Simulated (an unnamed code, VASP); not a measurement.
# Fe3PO7 (Grattarolaite): VASP beside the unnamed code, part 2 of 3

One calculation is typed for both programs; each brings its own data sets and cutoff. How far apart do they land? The structure shown is the end of the VASP relaxation below.

VASP 6.6.1 and the unnamed code.

So far: The starting structure; VASP: relaxation, PBEsol, DFT+U.

In doubt: warnings of the run leave room for a lower electronic state (step 3), so energies may not be the lowest and differences between runs may mislead.

**3. The unnamed code: single point, PBEsol, DFT+U**

Level of this step: the unnamed code beside VASP: Kohn-Sham DFT, plane waves, PBEsol, DFT+U (unnamed code).

The unnamed code runs on its default PAW (the set named soft_2) files.

The same cell, functional, mesh and smearing now go to the unnamed code, which takes its cutoff from its data sets.

input.yaml

```yaml
crystal:
  lattice:
    - [4.01313588, 2.31698508, 2.29500535]
    - [-4.01313588, 2.31698508, 2.29500535]
    - [0.0, -4.63397016, 2.29500535]
  atoms:
    - { symbol: Fe, position: [0.53971981, 0.15030957, 0.53971981], spin: 3.0 }
    - { symbol: Fe, position: [0.53971981, 0.53971981, 0.15030957], spin: 3.0 }
    - { symbol: Fe, position: [0.15030957, 0.53971981, 0.53971981], spin: 3.0 }
    - { symbol: P, position: [8.218e-05, 8.218e-05, 8.218e-05] }
    - { symbol: O, position: [0.23055456, 0.23055456, 0.23055456] }
    - { symbol: O, position: [0.38781487, 0.76734793, 0.38781487] }
    - { symbol: O, position: [0.38781487, 0.38781487, 0.76734793] }
    - { symbol: O, position: [0.76734793, 0.38781487, 0.38781487] }
    - { symbol: O, position: [0.83081621, 0.14720397, 0.83081621] }
    - { symbol: O, position: [0.83081621, 0.83081621, 0.14720397] }
    - { symbol: O, position: [0.14720397, 0.83081621, 0.83081621] }
hamiltonian:
  xc: pbesol
  pseudopotentials: { kind: paw }
  hubbard: { sites: [{ species: Fe, l: d, u_eff: 4.0 }] }
magnetization:
  spin_polarized: true
kpoints:
  mp_grid: { grid: [5, 5, 5] }
scf:
  occupations: { method: gaussian, width: 0.05 }
  n_extra_bands: 12
output:
  forces: true
  stress: true
  eigenvalues: true
```

On the command line:

```
dft run input.yaml --threads 4 --pin off --max-ram 9216MiB --backend cpu --events-out ev --progress --plain --runs-dir out
```

Numbers of over 12 decimals in the logs are rounded to 6 here.

Output:

```text
Warning: the band count 60 (scf.n_extra_bands) hosts the net moment |M| = 9.0000 μB (N_el = 95) but caps the reachable moment at 2·n_bands − N_el = 25.0000 μB, below the 63 bands that the automatic rule leaves for it — a moment growing past the seed, or the majority channel's smearing tail, pins there with fewer empty majority states than that count leaves; raise or omit scf.n_extra_bands unless the cap is intended
Fe: projections on atomic orbitals take those of the free atom [Ne] 3s2 3p6 3d6 4s2, of charge +0.00 (hamiltonian.pseudopotentials.projection_atoms); the dataset's partial waves leave at most 1.1e-6 of an orbital's norm unspanned inside its sphere
P: projections on atomic orbitals take those of the free atom [Ne] 3s2 3p3, of charge +0.00 (hamiltonian.pseudopotentials.projection_atoms); the dataset's partial waves leave at most 1.0e-7 of an orbital's norm unspanned inside its sphere
O: projections on atomic orbitals take those of the free atom [He] 2s2 2p4, of charge +0.00 (hamiltonian.pseudopotentials.projection_atoms); the dataset's partial waves leave at most 1.9e-8 of an orbital's norm unspanned inside its sphere
scf.n_extra_bands = 12 over 48 filled bands (N_el = 95.0): the run solves 60 bands
Engine: dft, aarch64-unknown-linux-gnu
Pseudopotentials: kind: paw
Pseudopotential: Fe, paw, valence charge 16, recommended cutoff 420 eV (normal), Fe.paw
Pseudopotential: P, paw, valence charge 5, recommended cutoff 420 eV (normal), P.paw
Pseudopotential: O, paw, valence charge 6, recommended cutoff 420 eV (normal), O.paw
Functional definition: PBEsol
  exchange = pbesol_x
  correlation = pbesol_c
Crystal: 11 atoms, lattice volume = 128.039 Å³
Basis set: ecut = 420 eV, 2509 PW (Γ), exchange–correlation on 72×72×72 points (8 copies of the dense FFT grid, shifted against one another)
Bands: 60, of which v1, the nominal top of the filled ones, is band 48 counted from 1 (47 counted from 0)
Symmetry: 6 space group operations
Space group: R3m (ITA 160), of the structure as read, at distance tolerance 5.0e-5 Å
Magnetic group: BNS 160.65 (UNI 1295), of the structure as read, at distance tolerance 5.0e-5 Å
k-points: 19 of 125 (time reversal used)
Non-local potential: Fe, projectors of the file, l = 0: 3, l = 1: 2, l = 2: 3, l = 3: 1
Non-local potential: P, projectors of the file, l = 0: 2, l = 1: 2, l = 2: 2
Non-local potential: O, projectors of the file, l = 0: 2, l = 1: 2, l = 2: 1
PAW form: soft (Blöchl's): semilocal exchange-correlation on the pseudo side does not see the compensation charge
PAW frozen core: Fe, regenerated for the run's functional, and the local potential with it (the file was generated under x = pbe(κ = 0.804, μ = 0.219515), c = pbe(β = 0.066725))
PAW frozen core: P, regenerated for the run's functional, and the local potential with it (the file was generated under x = pbe(κ = 0.804, μ = 0.219515), c = pbe(β = 0.066725))
PAW frozen core: O, regenerated for the run's functional, and the local potential with it (the file was generated under x = pbe(κ = 0.804, μ = 0.219515), c = pbe(β = 0.066725))
PAW one-centre angular grid: Fe, 590 points (default); XC on 64 Gauss nodes
PAW one-centre angular grid: P, 110 points (default); XC on 64 Gauss nodes
PAW one-centre angular grid: O, 110 points (default); XC on 64 Gauss nodes
Initial density: superposition of atomic densities (chi_scale 0.1, normalization cell, long waves kept (reshape's long-wave potential 0.18 eV rms))
Starting moments: Σ|m| = 9 μB on 3 of 11 sites
Initial wavefunctions: pseudopotential atomic-orbital guess
Functional: x = pbesol(κ = 0.804, μ = 0.123457), c = pbesol(β = 0.046)
SCF iter   1: F=—  HF=-18014.588768 eV  |F-HF|=—  |Δ(HF+E_count)|=         —  Δρ=2.46e-1 (↑1.30e-1 ↓2.46e-1)  dr2=2.15e2  dr2_m=5.01e0  M=6.592 μB ∫|m|=6.821 μB  β_m=0.30  ethr=3.10e-3  ⟨swp⟩=7.2  Hψ=9302  notcnv=0  defer=6
preconditioner: auto → Kerker (q_TF=auto, 2.596 Å⁻¹)  [metal: Δε(μ)=0.009 eV  Ē_g=10.760 eV  σ=0.050 eV  W_gap=0.10  n_scr=42 (ndim 8)  ℏωp=27.7 eV  f_vac=0.031  D(μ)=12.43/eV (n_scr^D=176)]
spin=Collinear: Kerker preconditioning applied to the charge; magnetization (m = ρ↑ − ρ↓) channel mixes plain (no charge-response kernel on spin).
SCF iter   2: F=—  HF=-18008.918725 eV  |F-HF|=—  |Δ(HF+E_count)|=    5.67e0  Δρ=1.95e-1 (↑9.33e-2 ↓1.95e-1)  dr2=3.50e1  dr2_m=1.64e1  M=15.000 μB ∫|m|=15.000 μB  β_m=1.00  ethr=3.10e-3  ⟨swp⟩=4.1  Hψ=5708  notcnv=0  defer=149
preconditioner: auto → Resta (q_TF=auto, 2.596 Å⁻¹)  ε∞=6.3  [insulator: Δε(μ)=0.617 eV  Ē_g=12.018 eV  σ=0.050 eV  W_gap=1.00  n_scr=42 (ndim 8)  ℏωp=27.7 eV  f_vac=0.021  D(μ)=0.00/eV (n_scr^D=0)  ε∞_Penn≈6.3]
spin=Collinear: Resta preconditioning applied to the charge; magnetization (m = ρ↑ − ρ↓) channel mixes plain (no charge-response kernel on spin).
SCF iter   3: F=—  HF=-18002.737373 eV  |F-HF|=—  |Δ(HF+E_count)|=    6.18e0  Δρ=5.91e-2 (↑5.48e-2 ↓5.91e-2)  dr2=1.28e1  dr2_m=5.06e-2  M=15.000 μB ∫|m|=15.001 μB  β_m=1.00  ethr=3.10e-3  ⟨swp⟩=3.7  Hψ=5196  notcnv=0  defer=109
[...]
SCF iter  11: F=—  HF=-18006.323363 eV  |F-HF|=—  |Δ(HF+E_count)|=   2.49e-2  Δρ=3.31e-4 (↑2.99e-4 ↓3.31e-4)  dr2=8.91e-5  dr2_m=7.26e-5  M=15.000 μB ∫|m|=15.006 μB  β_m=1.00  ethr=1.14e-6  ⟨swp⟩=2.0  Hψ=4263  notcnv=0  defer=109
SCF iter  12: F=—  HF=-18006.336603 eV  |F-HF|=—  |Δ(HF+E_count)|=   1.32e-2  Δρ=3.54e-4 (↑1.57e-4 ↓3.54e-4)  dr2=1.71e-4  dr2_m=5.06e-5  M=15.000 μB ∫|m|=15.006 μB  β_m=0.30  ethr=9.38e-8  ⟨swp⟩=2.7  Hψ=4241  notcnv=0  defer=109
Mixer restart at iter 12: flushing history
spin-set hold released at iteration 12 (settled: charge residual and site-moment steps within their bounds): the magnetisation degrees of freedom join the quasi-Newton model from the next iteration; the mixer history was flushed
SCF iter  13: F=—  HF=-18006.343677 eV  |F-HF|=—  |Δ(HF+E_count)|=   7.07e-3  Δρ=3.92e-4 (↑1.95e-4 ↓3.92e-4)  dr2=1.70e-4  dr2_m=8.45e-5  M=15.000 μB ∫|m|=15.006 μB  β_m=0.65  ethr=9.38e-8  ⟨swp⟩=2.0  Hψ=4104  notcnv=0  defer=109
SCF iter  14: F=—  HF=-18006.351088 eV  |F-HF|=—  |Δ(HF+E_count)|=   7.41e-3  Δρ=1.50e-4 (↑1.49e-4 ↓1.50e-4)  dr2=4.12e-5  dr2_m=1.80e-5  M=15.000 μB ∫|m|=15.006 μB  β_m=0.78  ethr=9.38e-8  ⟨swp⟩=3.3  Hψ=5516  notcnv=0  defer=109
SCF iter  15: F=—  HF=-18006.351095 eV  |F-HF|=—  |Δ(HF+E_count)|=   7.45e-6  Δρ=3.87e-5 (↑3.87e-5 ↓3.43e-5)  dr2=7.55e-6  dr2_m=2.81e-7  M=15.000 μB ∫|m|=15.006 μB  β_m=0.83  ethr=4.34e-8  ⟨swp⟩=2.0  Hψ=3552  notcnv=0  defer=109
SCF iter  16: F=—  HF=-18006.351096 eV  |F-HF|=—  |Δ(HF+E_count)|=   1.03e-6  Δρ=6.58e-5 (↑2.43e-5 ↓6.58e-5)  dr2=7.45e-6  dr2_m=7.02e-7  M=15.000 μB ∫|m|=15.006 μB  β_m=0.78  ethr=7.95e-9  ⟨swp⟩=2.0  Hψ=3498  notcnv=0  defer=109
SCF iter  17: F=—  HF=-18006.351095 eV  |F-HF|=—  |Δ(HF+E_count)|=   8.91e-7  Δρ=1.30e-5 (↑1.13e-5 ↓1.30e-5)  dr2=5.95e-7  dr2_m=2.56e-8  M=15.000 μB ∫|m|=15.006 μB  β_m=0.83  ethr=7.84e-9  ⟨swp⟩=2.2  Hψ=3460  notcnv=0  defer=109
SCF iter  18: F=—  HF=-18006.351095 eV  |F-HF|=—  |Δ(HF+E_count)|=   1.36e-8  Δρ=9.07e-6 (↑7.58e-6 ↓9.07e-6)  dr2=2.95e-7  dr2_m=8.19e-9  M=15.000 μB ∫|m|=15.006 μB  β_m=0.73  ethr=6.26e-10  ⟨swp⟩=2.1  Hψ=3785  notcnv=0  defer=109
SCF iter  19: F=-18006.351095 eV  HF=-18006.351095 eV  |F-HF|=6.51e-9  |Δ(HF+E_count)|=   3.45e-8  Δρ=2.35e-6 (↑1.63e-6 ↓2.35e-6)  dr2=2.35e-8  dr2_m=7.57e-10  M=15.000 μB ∫|m|=15.006 μB  ethr=1.05e-10  ⟨swp⟩=13.7  Hψ=11374  notcnv=0
SCF 1 converged in 19 iterations: F = -18006.351095 eV  dr2 = 2.35e-8
  greatest PAW one-centre occupation: 1.002 electrons in one spin orbital (limit 2), on the Fe atom at site 0 (counted from 0), in its partial waves of l = 1
WARN: an SCF from ferrimagnetic starting moments (-4.19, 4.19, 4.19, 0.00, 0.00, 0.00, 0.00, 0.00, 0.00, 0.00, 0.00 Bohr magnetons, atom by atom) was not made, by what the run has read of turns of its moments that order reads lower: the deck asks for what bars it, or types moments that do (magnetization.spin_polarized, in the input reference, names some of the keys), or the run goes by scf.lower_state_search: light, the default, which as a rule tries one only behind a close that has lost an order of both signs, or on which an open d or half-filled 4f shell of a PAW file has lost a moment that was set nearer to Hund's than to what is left; [rest of the remark cut]
SCF converged after 19 iterations
Magnetization: 15.0000 μB (55.0000 up, 40.0000 down)
Absolute magnetization: 15.0064 μB (∫|ρ↑−ρ↓|, with the PAW one-centre terms)
Spin contamination: 0.0117 ħ² per cell (⟨S²⟩ above its minimum at these occupations)
Per-site moments (μB) at R_I (Å): [(3.844681, 0.785367), (3.844681, 0.785367), (3.844681, 0.785367), (0.016687, 0.631343), (0.153961, 0.654557), (0.379794, 0.785988), (0.379794, 0.785988), (0.379794, 0.785988), (0.111172, 0.631343), (0.111172, 0.631343), (0.111172, 0.631343)]
Free energy (F): -18006.351095 eV
Harris-Foulkes:  -18006.351095 eV  (|F-HF|=6.51e-9)
Internal energy: -18006.351095 eV  (E = F + TS)
E sigma→0 (E₀):  -18006.351095 eV
Fermi energy:    7.796463 eV
--- Per-component energies (eV) ---
  E_band       = -1332.225663
  E_kinetic    = 2309.158537
  E_local      = -12065.420750  (includes V_loc(G=0)·N_el)
  E_nonlocal   = 1048.705794
  E_hartree    = 4849.397036
  E_xc         = -911.110564
  E_vxc        = -1154.411495  (∫ρ·V_xc dr)
  E_hubbard    = 4.115584  (on-site DFT+U / exact-exchange correction)
  E_vhub       = -26.496454  (the Hubbard potential's part of the band-sum identity)
  E_paw        = -5625.906782  (= ΣΔE_a)
  E_vpaw       = -1142.583538  (= ΣTr[D̂ρ^β])
  E_aug_tail   = 0.021113  (compensation charges beyond the density's cutoff)
  E_ewald      = -7616.141779
  E_core_change = 0.830716  (= ΣΔE_core)
  E_smearing   = -0.000000  (= −TS)
  E_closure    = -0.000000  (closes the sum)
  Σ components = -18006.351095   (vs F -18006.351095, Δ=0.00e0)
--- Forces (eV/Å), atoms counted from 1 ---
  atom   1  Fe     0.04156763    -0.02399908    -0.05583830
  atom   2  Fe     0.00000000     0.04799817    -0.05583830
  atom   3  Fe    -0.04156763    -0.02399908    -0.05583830
  atom   4  P      0.00000000    -0.00000000     0.01490423
  atom   5  O      0.00000000     0.00000000    -0.17864209
  atom   6  O     -0.03850579     0.02223133    -0.05234167
  atom   7  O      0.00000000    -0.04446265    -0.05234167
  atom   8  O      0.03850579     0.02223133    -0.05234167
  atom   9  O      0.12848335    -0.07417989     0.16279652
  atom  10  O      0.00000000     0.14835979     0.16279652
  atom  11  O     -0.12848335    -0.07417989     0.16279652
  max |Σ_I F_I| component: 1.12e-4 eV/Å
--- Stress (GPa, compression-positive) ---
        2.257556       0.000000       0.000000
       -0.000000       2.257556       0.000000
        0.000000       0.000000       2.416218
  P = ⅓ Tr σ = 2.3104 GPa (23.104 kbar)
--- Band table (eV; the first three rows and the last of 38) ---
  k-point 0 ↑: bands = [... 44 lower, 4.6744, 5.3098, 5.3098, 5.4029, 5.4029, 6.1017, 6.1017, 6.4369, ... 8 higher]
  k-point 1 ↑: bands = [... 44 lower, 4.6740, 4.9442, 5.1545, 5.5394, 5.5711, 6.1796, 6.3364, 6.4374, ... 8 higher]
  k-point 2 ↑: bands = [... 44 lower, 4.6708, 4.9626, 5.0505, 5.6271, 5.6597, 6.0176, 6.1539, 6.4707, ... 8 higher]
  k-point 18 ↓: bands = [... 44 lower, 9.1009, 9.2258, 9.4850, 9.6711, 9.7324, 9.8525, 9.8759, 10.0529, ... 8 higher]
Occupation matrices written to <dir>
```

It took 17 s on 4 threads of Arm Neoverse V2, shared host; peak memory 0.64 GiB; 64 s of CPU time.

The run ends at a pressure of 2.31 GPa, with forces up to 0.22 eV/Å.

**4. Differences**

Known differences besides the potentials themselves: U acts on the PAW sphere in VASP and on atomic orbitals in the unnamed code, so only states and trends compare; the data sets hold 95 valence electrons in the unnamed code (default PAW (the set named soft_2) files) and 71 in VASP; the cutoff is 420 eV in the unnamed code and 520 eV in VASP; the unnamed code makes its cores anew for this functional, VASP keeps those of its PBE data sets; site moments are counted in spheres of each program's own size. Total energies have different zeros and are not compared.

The two programs side by side:

| quantity | unnamed code | VASP | difference |
| --- | --- | --- | --- |
| pressure (GPa) | 2.31 | 0.03 | +2.28 |
| pressure without the unnamed code's Pulay correction (GPa) | 1.58 | 0.03 | +1.55 |
| gap on the k mesh (eV) | 1.654 | 1.788 | -0.134 |
| total moment (μB) | 15.00 | 15.00 | 0.00 |
| moment on Fe1 (μB) | 3.85 | 4.33 | -0.48 |
| moment on Fe2 (μB) | 3.85 | 4.33 | -0.48 |
| moment on Fe3 (μB) | 3.85 | 4.33 | -0.48 |
| moment on O6 (μB) | 0.38 | 0.36 | +0.02 |
| moment on O7 (μB) | 0.38 | 0.36 | +0.02 |
| moment on O8 (μB) | 0.38 | 0.36 | +0.02 |
| moment on O5 (μB) | 0.15 | 0.16 | 0.00 |
| moment on O9 (μB) | 0.11 | 0.12 | -0.01 |

At this near-relaxed geometry the largest component of a force difference is 187 meV/Å. A gap on the mesh is an upper bound, since the band edges may lie between its points. The unnamed code's pressure holds a Pulay correction of 0.73 GPa; VASP's holds none.

**5. VASP: zone-centre phonons, PBEsol, DFT+U**

Second derivatives magnify differences that forces hide, and they need a tight electronic threshold.

INCAR

```
SYSTEM = Fe3PO7
PREC = Accurate
ENCUT = 520
EDIFF = 1E-08
NELM = 100
ISMEAR = 0
SIGMA = 0.05
LREAL = .FALSE.
ALGO = Normal
GGA = PS
NBANDS = 61
ISPIN = 2
MAGMOM = 4.325 4.325 4.325 0.031 0.158 0.359 0.359 0.359 0.122 0.122 0.122
LDAU = .TRUE.
LDAUTYPE = 2
LDAUL = 2 -1 -1
LDAUU = 4 0 0
LDAUJ = 0 0 0
LDAUPRINT = 1
LASPH = .TRUE.
LMAXMIX = 4
LORBIT = 11
LWAVE = .FALSE.
LCHARG = .FALSE.
KPAR = 8
IBRION = 6
NFREE = 2
POTIM = 0.015
ISIF = 2
NSW = 1
```

POSCAR

```
Fe3PO7
1.0
    4.0131358779      2.3169850794      2.2950053484
   -4.0131358779      2.3169850794      2.2950053484
    0.0000000000     -4.6339701588      2.2950053484
Fe P O
3 1 7
Direct
    0.5397198143      0.1503095739      0.5397198143
    0.5397198143      0.5397198143      0.1503095739
    0.1503095739      0.5397198143      0.5397198143
    0.0000821785      0.0000821785      0.0000821785
    0.2305545627      0.2305545627      0.2305545627
    0.3878148672      0.7673479303      0.3878148672
    0.3878148672      0.3878148672      0.7673479303
    0.7673479303      0.3878148672      0.3878148672
    0.8308162105      0.1472039706      0.8308162105
    0.8308162105      0.8308162105      0.1472039706
    0.1472039706      0.8308162105      0.8308162105
```

KPOINTS

```
Automatic mesh
0
Gamma
5 5 5
0 0 0
```

Potentials, in the order of the species: Fe, P and O (PBE family, release 64).

On the command line:

```
mpirun -np 8 vasp_std
```

Output:

```text
[banner, memory and clock lines left out]
running    8 mpi-ranks, on    1 nodes
[...]
[... a notice as in an earlier step ...]

 [... a notice as in an earlier step ...]

 LDA part: xc-table for (Slater+PW92), standard interpolation
 POSCAR, INCAR and KPOINTS ok, starting setup
[...]
entering main loop
       N       E                     dE             d eps       ncg     rms          rms(c)
DAV:   1     0.821408620966E+03    0.82141E+03   -0.31144E+04  4636   0.126E+03
DAV:   2     0.295347437744E+02   -0.79187E+03   -0.69670E+03  4796   0.358E+02
DAV:   3    -0.970411426142E+02   -0.12658E+03   -0.12171E+03  5355   0.161E+02
DAV:   4    -0.102220596457E+03   -0.51795E+01   -0.51341E+01  5635   0.354E+01
[...]
DAV:  19    -0.806106615001E+02    0.33091E-07   -0.60393E-08  5355   0.139E-03    0.107E-03
DAV:  20    -0.806106614662E+02    0.33943E-07   -0.12480E-08  3683   0.137E-03    0.348E-04
DAV:  21    -0.806106614570E+02    0.91895E-08   -0.96186E-09  3584   0.741E-04
   1 F= -.80610661E+02 E0= -.80610661E+02  d E =-.402357E-13  mag=    15.0000
[... from here on, the cycles between the ionic steps are left out ...]
  14 F= -.80609245E+02 E0= -.80609245E+02  d E =-.296089E-13  mag=    15.0000
  15 F= -.80609361E+02 E0= -.80609361E+02  d E =-.714142E-13  mag=    15.0000
  16 F= -.80609012E+02 E0= -.80609012E+02  d E =-.510103E-13  mag=    15.0000
  17 F= -.80609330E+02 E0= -.80609330E+02  d E =-.548794E-13  mag=    15.0000
  18 F= -.80606812E+02 E0= -.80606812E+02  d E =-.475735E-13  mag=    15.0000
  19 F= -.80607136E+02 E0= -.80607136E+02  d E =-.137344E-12  mag=    15.0000
  20 F= -.80609203E+02 E0= -.80609203E+02  d E =-.123670E-12  mag=    15.0000
  21 F= -.80609249E+02 E0= -.80609249E+02  d E =-.153575E-13  mag=    15.0000
 Finite differences progress:
  Degree of freedom:  10/ 10
  Displacement:        2/  2
  Total:              20/ 20
```

From OUTCAR (step 5):

```text
 magnetization (x)
# of ion       s       p       d       tot
------------------------------------------
    1        0.027   0.066   4.232   4.325
    2        0.027   0.066   4.232   4.325
    3        0.027   0.066   4.232   4.325
    4        0.009   0.022   0.000   0.031
    5        0.016   0.141   0.000   0.157
    6        0.017   0.342   0.000   0.359
    7        0.017   0.342   0.000   0.359
    8        0.017   0.342   0.000   0.359
    9        0.011   0.111   0.000   0.122
   10        0.011   0.111   0.000   0.122
   11        0.011   0.111   0.000   0.122
--------------------------------------------------
tot          0.190   1.719  12.696  14.605

[... 1 further part left out ...]
```

**6. The unnamed code: zone-centre phonons, PBEsol, DFT+U**

The same cell, functional, mesh and smearing now go to the unnamed code, which takes its cutoff from its data sets.

The cell is taken from a series of VASP runs on this material, whose earlier steps may have relaxed, scaled or displaced it; both programs get it as it stands.

input.yaml

```yaml
crystal:
  lattice:
    - [4.0131358779, 2.3169850794, 2.2950053484]
    - [-4.0131358779, 2.3169850794, 2.2950053484]
    - [0.0, -4.6339701588, 2.2950053484]
  atoms:
    - { symbol: Fe, position: [0.5397198143, 0.1503095739, 0.5397198143], spin: 4.325 }
    - { symbol: Fe, position: [0.5397198143, 0.5397198143, 0.1503095739], spin: 4.325 }
    - { symbol: Fe, position: [0.1503095739, 0.5397198143, 0.5397198143], spin: 4.325 }
    - { symbol: P, position: [8.21785e-05, 8.21785e-05, 8.21785e-05], spin: 0.031 }
    - { symbol: O, position: [0.2305545627, 0.2305545627, 0.2305545627], spin: 0.158 }
    - { symbol: O, position: [0.3878148672, 0.7673479303, 0.3878148672], spin: 0.359 }
    - { symbol: O, position: [0.3878148672, 0.3878148672, 0.7673479303], spin: 0.359 }
    - { symbol: O, position: [0.7673479303, 0.3878148672, 0.3878148672], spin: 0.359 }
    - { symbol: O, position: [0.8308162105, 0.1472039706, 0.8308162105], spin: 0.122 }
    - { symbol: O, position: [0.8308162105, 0.8308162105, 0.1472039706], spin: 0.122 }
    - { symbol: O, position: [0.1472039706, 0.8308162105, 0.8308162105], spin: 0.122 }
hamiltonian:
  xc: pbesol
  pseudopotentials: { kind: paw }
  hubbard: { sites: [{ species: Fe, l: d, u_eff: 4.0 }] }
magnetization:
  spin_polarized: true
kpoints:
  mp_grid: { grid: [5, 5, 5] }
scf:
  occupations: { method: gaussian, width: 0.05 }
phonons:
  method: dfpt
  qpoints: [[0, 0, 0]]
```

On the command line:

```
dft run input.yaml --threads 4 --pin off --max-ram 9216MiB --backend cpu --events-out ev --progress --plain --runs-dir out
```

Output:

```text
Warning: where an SCF of this run starts from atoms to list the orders of its open shells, Fe (sites 0, 1, 2, from 0) starts with 4.00 μB on its 3d shell, in the place of the 4.33 μB that the deck gives it: its open shells can hold no more by Hund's first rule. To start from spheres of the given moment, type scf.initial_density.shell_occupations: []
[...]
q = [0, 0, 0] (of the zone-centre solve; hermiticity 1.11e-7, symmetrization 9.38e-12): -0.00 -0.00 -0.00 21.29 118.93 118.93 168.88 168.88 212.26 212.92 219.76 219.76 277.13 319.06 319.06 347.55 364.65 364.65 370.99 370.99 510.70 520.57 552.04 552.04 564.62 564.62 601.25 650.60 650.60 882.81 1020.58 1051.16 1051.16
  sum rule: each row above includes the acoustic sum rule's correction from the zone centre's row sums; it moved no ω² by more than (0.81 cm⁻¹)²
[key lines of the parts left out:]
SCF converged after 8 iterations
Magnetization: 15.0000 μB (55.0000 up, 40.0000 down)
Free energy (F): -18006.351095 eV
Fermi energy:    7.796423 eV
```

It took 5.3 min on 4 threads; peak memory 4.1 GiB.

[end of part 2 of 3]

[Lines on the potential files, build, host, timing and source positions are cut from VASP's logs without a mark.]

[Logs are printed without paths, hosts, clocks, repeated set-up lines and the standing remarks that a program may print on its own settings, such as how far it seeks lower states.]

[Hosts, paths, dates, database ids (printed as entryN), source tags and the programs' standing remarks are cut or masked in the printed files.]
